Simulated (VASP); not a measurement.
# ScCd (Pm-3m) in VASP: further runs, part 2 of 2

VASP 6.6.1. The steps go on from the part before.

**3. Single point, PBEsol**

This run uses another cell than the first one, of 21.17 Å³/atom, 1.013 times its volume.

INCAR

```
PREC     = Accurate       # precision mode
ENCUT    = 520            # plane-wave cutoff, eV
EDIFF    = 1E-6           # SCF threshold, eV
ISMEAR   = -1             # smearing method
SIGMA    = 0.1            # smearing width, eV
LREAL    = False          # projectors in reciprocal space
LASPH    = True           # aspherical terms in the spheres
NELM     = 100            # most SCF steps
ALGO     = Normal         # electronic algorithm
ISIF     = 2              # what is computed and relaxed
LWAVE    = False          # write WAVECAR
LCHARG   = False          # write CHGCAR
GGA      = PS             # functional
NBANDS   = 18             # bands
```

KPOINTS

```
Automatic mesh
0
Gamma
  14 14 14
```

POSCAR

```
ScCd
1.0
    3.4853812441      0.0000000000      0.0000000000
    0.0000000000      3.4853812441      0.0000000000
    0.0000000000      0.0000000000      3.4853812441
Sc Cd
1 1
Direct
    0.5000000000      0.5000000000      0.5000000000
    0.0000000000      0.0000000000      0.0000000000
```

Potentials or basis: VASP PAW PBE potentials, release 64 (Sc_sv, Cd).

Launch:

```console
$ cat potpaw_PBE.64/Sc_sv/POTCAR potpaw_PBE.64/Cd/POTCAR > POTCAR
$ mpirun -np 1 vasp_std > vasp.out
```

OUTCAR:

```text
PREC = Accurate
   ENCUT = 520
   EDIFF = 1E-6
   ISMEAR = -1
   LREAL = False
   LASPH = True
   NELM = 100
   ISIF = 2
   GGA = PS

 ion  position               nearest neighbor table
   1  0.500  0.500  0.500-   2 3.02   2 3.02   2 3.02   2 3.02   2 3.02   2 3.02   2 3.02   2 3.02

   2  0.000  0.000  0.000-   1 3.02   1 3.02   1 3.02   1 3.02   1 3.02   1 3.02   1 3.02   1 3.02

  LATTYP: Found a simple cubic cell.
 ALAT       =     3.4853812441

  Lattice vectors:

 A1 = (   3.4853812441,   0.0000000000,   0.0000000000)
 A2 = (   0.0000000000,   3.4853812441,   0.0000000000)
 A3 = (   0.0000000000,   0.0000000000,   3.4853812441)

Analysis of symmetry for initial positions (statically):
=====================================================================
 Subroutine PRICEL returns:
 Original cell was already a primitive cell.

 Routine SETGRP: Setting up the symmetry group for a
 simple cubic supercell.

 Subroutine GETGRP returns: Found 48 space group operations
 (whereof 48 operations were pure point group operations)
 out of a pool of 48 trial point group operations.

The static configuration has the point symmetry O_h .

Analysis of symmetry for dynamics (positions and initial velocities):
=====================================================================
 Subroutine PRICEL returns:
 Original cell was already a primitive cell.

 Routine SETGRP: Setting up the symmetry group for a
 simple cubic supercell.

 Subroutine GETGRP returns: Found 48 space group operations
 (whereof 48 operations were pure point group operations)
 out of a pool of 48 trial point group operations.

The dynamic configuration has the point symmetry O_h .

 Subroutine INISYM returns: Found 48 space group operations
 (whereof 48 operations are pure point group operations),
 and found     1 'primitive' translations

----------------------------------------------------------------------------------------

                                     Primitive cell

  volume of cell :      42.3400

  direct lattice vectors                    reciprocal lattice vectors
     3.485381244  0.000000000  0.000000000     0.286912659  0.000000000  0.000000000
     0.000000000  3.485381244  0.000000000     0.000000000  0.286912659  0.000000000
     0.000000000  0.000000000  3.485381244     0.000000000  0.000000000  0.286912659

  length of vectors
     3.485381244  3.485381244  3.485381244     0.286912659  0.286912659  0.286912659

  position of ions in fractional coordinates (direct lattice)
     0.500000000  0.500000000  0.500000000
     0.000000000  0.000000000  0.000000000

  ion indices of the primitive-cell ions
   primitive index   ion index
                 1           1
                 2           2

----------------------------------------------------------------------------------------

 KPOINTS: Automatic mesh

Automatic generation of k-mesh.
 Grid dimensions read from file:
 generate k-points for:   14   14   14

 Generating k-lattice:

  Cartesian coordinates                     Fractional coordinates (reciprocal lattice)
     0.020493761  0.000000000  0.000000000     0.071428571  0.000000000  0.000000000
     0.000000000  0.020493761  0.000000000     0.000000000  0.071428571  0.000000000
     0.000000000  0.000000000  0.020493761     0.000000000  0.000000000  0.071428571

  Length of vectors
     0.020493761  0.020493761  0.020493761

  Shift w.r.t. Gamma in fractional coordinates (k-lattice)
     0.000000000  0.000000000  0.000000000

 Subroutine IBZKPT returns following result:
 ===========================================

 Found    120 irreducible k-points:

 Following reciprocal coordinates:
            Coordinates               Weight
  0.000000  0.000000  0.000000      1.000000
  0.071429  0.000000  0.000000      6.000000
  0.142857  0.000000  0.000000      6.000000
  0.214286  0.000000  0.000000      6.000000
  0.285714  0.000000  0.000000      6.000000
  0.357143  0.000000  0.000000      6.000000
[... 16 lines left out ...]
  0.285714  0.214286  0.000000     24.000000
  0.357143  0.214286  0.000000     24.000000
 [... further k-points ...]
   k-points           NKPTS =    120   k-points in BZ     NKDIM =    120   number of bands    NBANDS=     18
   number of dos      NEDOS =    301   number of ions     NIONS =      2
   total plane-waves  NPLWV =  21952
   dimension x,y,z NGX =    28 NGY =   28 NGZ =   28
   dimension x,y,z NGXF=    56 NGYF=   56 NGZF=   56
   ions per type =               1   1
   NGX,Y,Z   is equivalent  to a cutoff of  13.36, 13.36, 13.36 a.u.
   NGXF,Y,Z  is equivalent  to a cutoff of  26.71, 26.71, 26.71 a.u.
 SYSTEM =  unknown system
   PREC   = accura    normal or accurate (medium, high low for compatibility)
   ISTART =      0    job   : 0-new  1-cont  2-samecut
   ICHARG =      2    charge: 1-file 2-atom 10-const
   ISPIN  =      1    spin polarized calculation?
   LNONCOLLINEAR =      F non collinear calculations
   LSORBIT =      F    spin-orbit coupling
   LASPH  =      T    aspherical Exc in radial PAW
   ENCUT  =  520.0 eV  38.22 Ry    6.18 a.u.   6.48  6.48  6.48*2*pi/ulx,y,z
   NELM   =    100;   NELMIN=  2; NELMDL= -5     # of ELM steps
   EDIFF  = 0.1E-05   stopping-criterion for ELM
   LREAL  =      F    real-space projection
   EDIFFG = 0.1E-04   stopping-criterion for IOM
   NSW    =      0    number of steps for IOM
   IBRION =     -1    ionic relax: 0-MD 1-quasi-New 2-CG
   NFREE  =      0    steps in history (QN), initial steepest desc. (CG)
   ISIF   =      2    stress and relaxation
   ISYM   =      2    0-nonsym 1-usesym 2-fastsym
   POTIM  = 0.5000    time-step for ionic-motion
   TEBEG  =    0.0;   TEEND  =   0.0 temperature during run
   PSTRESS=    0.0 pullay stress
   NELECT =      23.0000    total number of electrons
   NUPDOWN=      -1.0000    fix difference up-down
   EMIN   =  10.00;   EMAX   =-10.00  energy-range for DOS
   EFERMI =   0.00;   METHOD = LEGACY
   ISMEAR =    -1;   SIGMA  =   0.10  broadening in eV -4-tet -1-fermi 0-gaus
   EFERMI_NEDOS =   21; number of points for ismear=-14 and -15
   IALGO  =     38    algorithm
   IMIX   =      4    mixing-type and parameters
     AMIX     =   0.40;   BMIX     =  1.00
     AMIX_MAG =   1.60;   BMIX_MAG =  1.00
  volume/ion in A,a.u.               =      21.17       142.86
  Fermi-wavevector in a.u.,A,eV,Ry     =   1.335777  2.524252 24.276862  1.784299
  Thomas-Fermi vector in A             =   2.464455
   LORBIT       =      0    0 simple, 1 ext, 2 COOP (PROOUT), +10 PAW based schemes
   GGA     = PS    functional components
   LHFCALC =     F    Hartree Fock is set to
   AEXX    =    0.0000 exact exchange contribution
   IVDW    =     0    specifies the selected vdW correction
   LEPSILON=     F    determine dielectric tensor
   LRPA    =     F    only Hartree local field effects (RPA)
 non-spin polarized calculation
  energy-cutoff  :      520.00
  volume of cell :       42.34
 maximum number of plane-waves:      1165
 NGX is ok and might be reduce to    28
   NGX = 13   NGY = 13   NGZ = 13

 number of electron      23.0000012 magnetization

 Free energy of the ion-electron system (eV)
  ---------------------------------------------------
  ext. energy  EPLUGINS =         0.00000000
  ---------------------------------------------------
  free energy    TOTEN  =        -8.50421105 eV

  energy without entropy =       -8.43815962  energy(sigma->0) =       -8.47118533

 E-fermi :   3.7223     XC(G=0): -10.9837

 val. band max:        3.7027778144   @ k =   0.2143   0.2143   0.1429
 cond. band min:       3.7289506851   @ k =   0.2857   0.2143   0.2143
 fundamental gap:      0.0261728707
 Fermi energy:         3.7222807229

 k-point     1 :       0.0000    0.0000    0.0000
  band No.  band energies     occupation
      1     -45.9440      2.00000
      2     -24.6089      2.00000
      3     -24.6089      2.00000
      4     -24.6089      2.00000
      5      -5.1636      2.00000
      6      -5.1636      2.00000
[... 10 lines left out ...]
     17       8.8292      0.00000
     18       8.8292      0.00000

 k-point     2 :       0.0714    0.0000    0.0000
  band No.  band energies     occupation
      1     -45.9436      2.00000
      2     -24.6150      2.00000
      3     -24.6085      2.00000
      4     -24.6085      2.00000
      5      -5.1586      2.00000
      6      -5.1434      2.00000
[... 10 lines left out ...]
     17       9.0482      0.00000
     18       9.0482      0.00000
[... 442 lines left out ...]
 k-point    24 :       0.3571    0.2143    0.0000
  band No.  band energies     occupation
      1     -45.9330      2.00000
      2     -24.7024      2.00000
      3     -24.6467      2.00000
      4     -24.5973      2.00000
      5      -5.0100      2.00000
      6      -4.9386      2.00000
[... 10 lines left out ...]
     17       9.4571      0.00000
     18      12.7066      0.00000

 [... further k-points ...]
[... 5 lines left out ...]
  --------------------------------------------------------------------------------------
  -------------------------------------------------------------------------------------
  Total        0.0304195      0.0304195      0.0304195      0.0000000      0.0000000      0.0000000
  in kB        1.1510985      1.1510985      1.1510985      0.0000000      0.0000000      0.0000000
  external PRESSURE =       1.1510985 kB  Pullay stress =       0.0000000 kB

 VOLUME and BASIS-vectors are now :
 -----------------------------------------------------------------------------
  energy-cutoff  :      520.00
  volume of cell :       42.34
      direct lattice vectors                 reciprocal lattice vectors
     3.485381244  0.000000000  0.000000000     0.286912659  0.000000000  0.000000000
     0.000000000  3.485381244  0.000000000     0.000000000  0.286912659  0.000000000
     0.000000000  0.000000000  3.485381244     0.000000000  0.000000000  0.286912659

 POSITION                                       TOTAL-FORCE (eV/Angst)
 -----------------------------------------------------------------------------------
      1.74269      1.74269      1.74269         0.000000      0.000000      0.000000
      0.00000      0.00000      0.00000         0.000000      0.000000      0.000000
 -----------------------------------------------------------------------------------
    total drift:                               -0.000000      0.000000      0.000000

  FREE ENERGIE OF THE ION-ELECTRON SYSTEM (eV)
  ---------------------------------------------------
  free  energy   TOTEN  =        -8.5042110490 eV

  energy  without entropy=       -8.4381596204  energy(sigma->0) =       -8.47118533
```

Run time: 62 s. Hardware: 1 thread of Intel Xeon 6975P-C, shared host; peak memory 0.23 GiB.

What came out:

| Item | Value |
| --- | --- |
| Free energy | -8.5042 eV |
| Pressure | 0.1 GPa |

Caveat: the PAW data sets were made with another functional, which shifts forces and pressure a little.
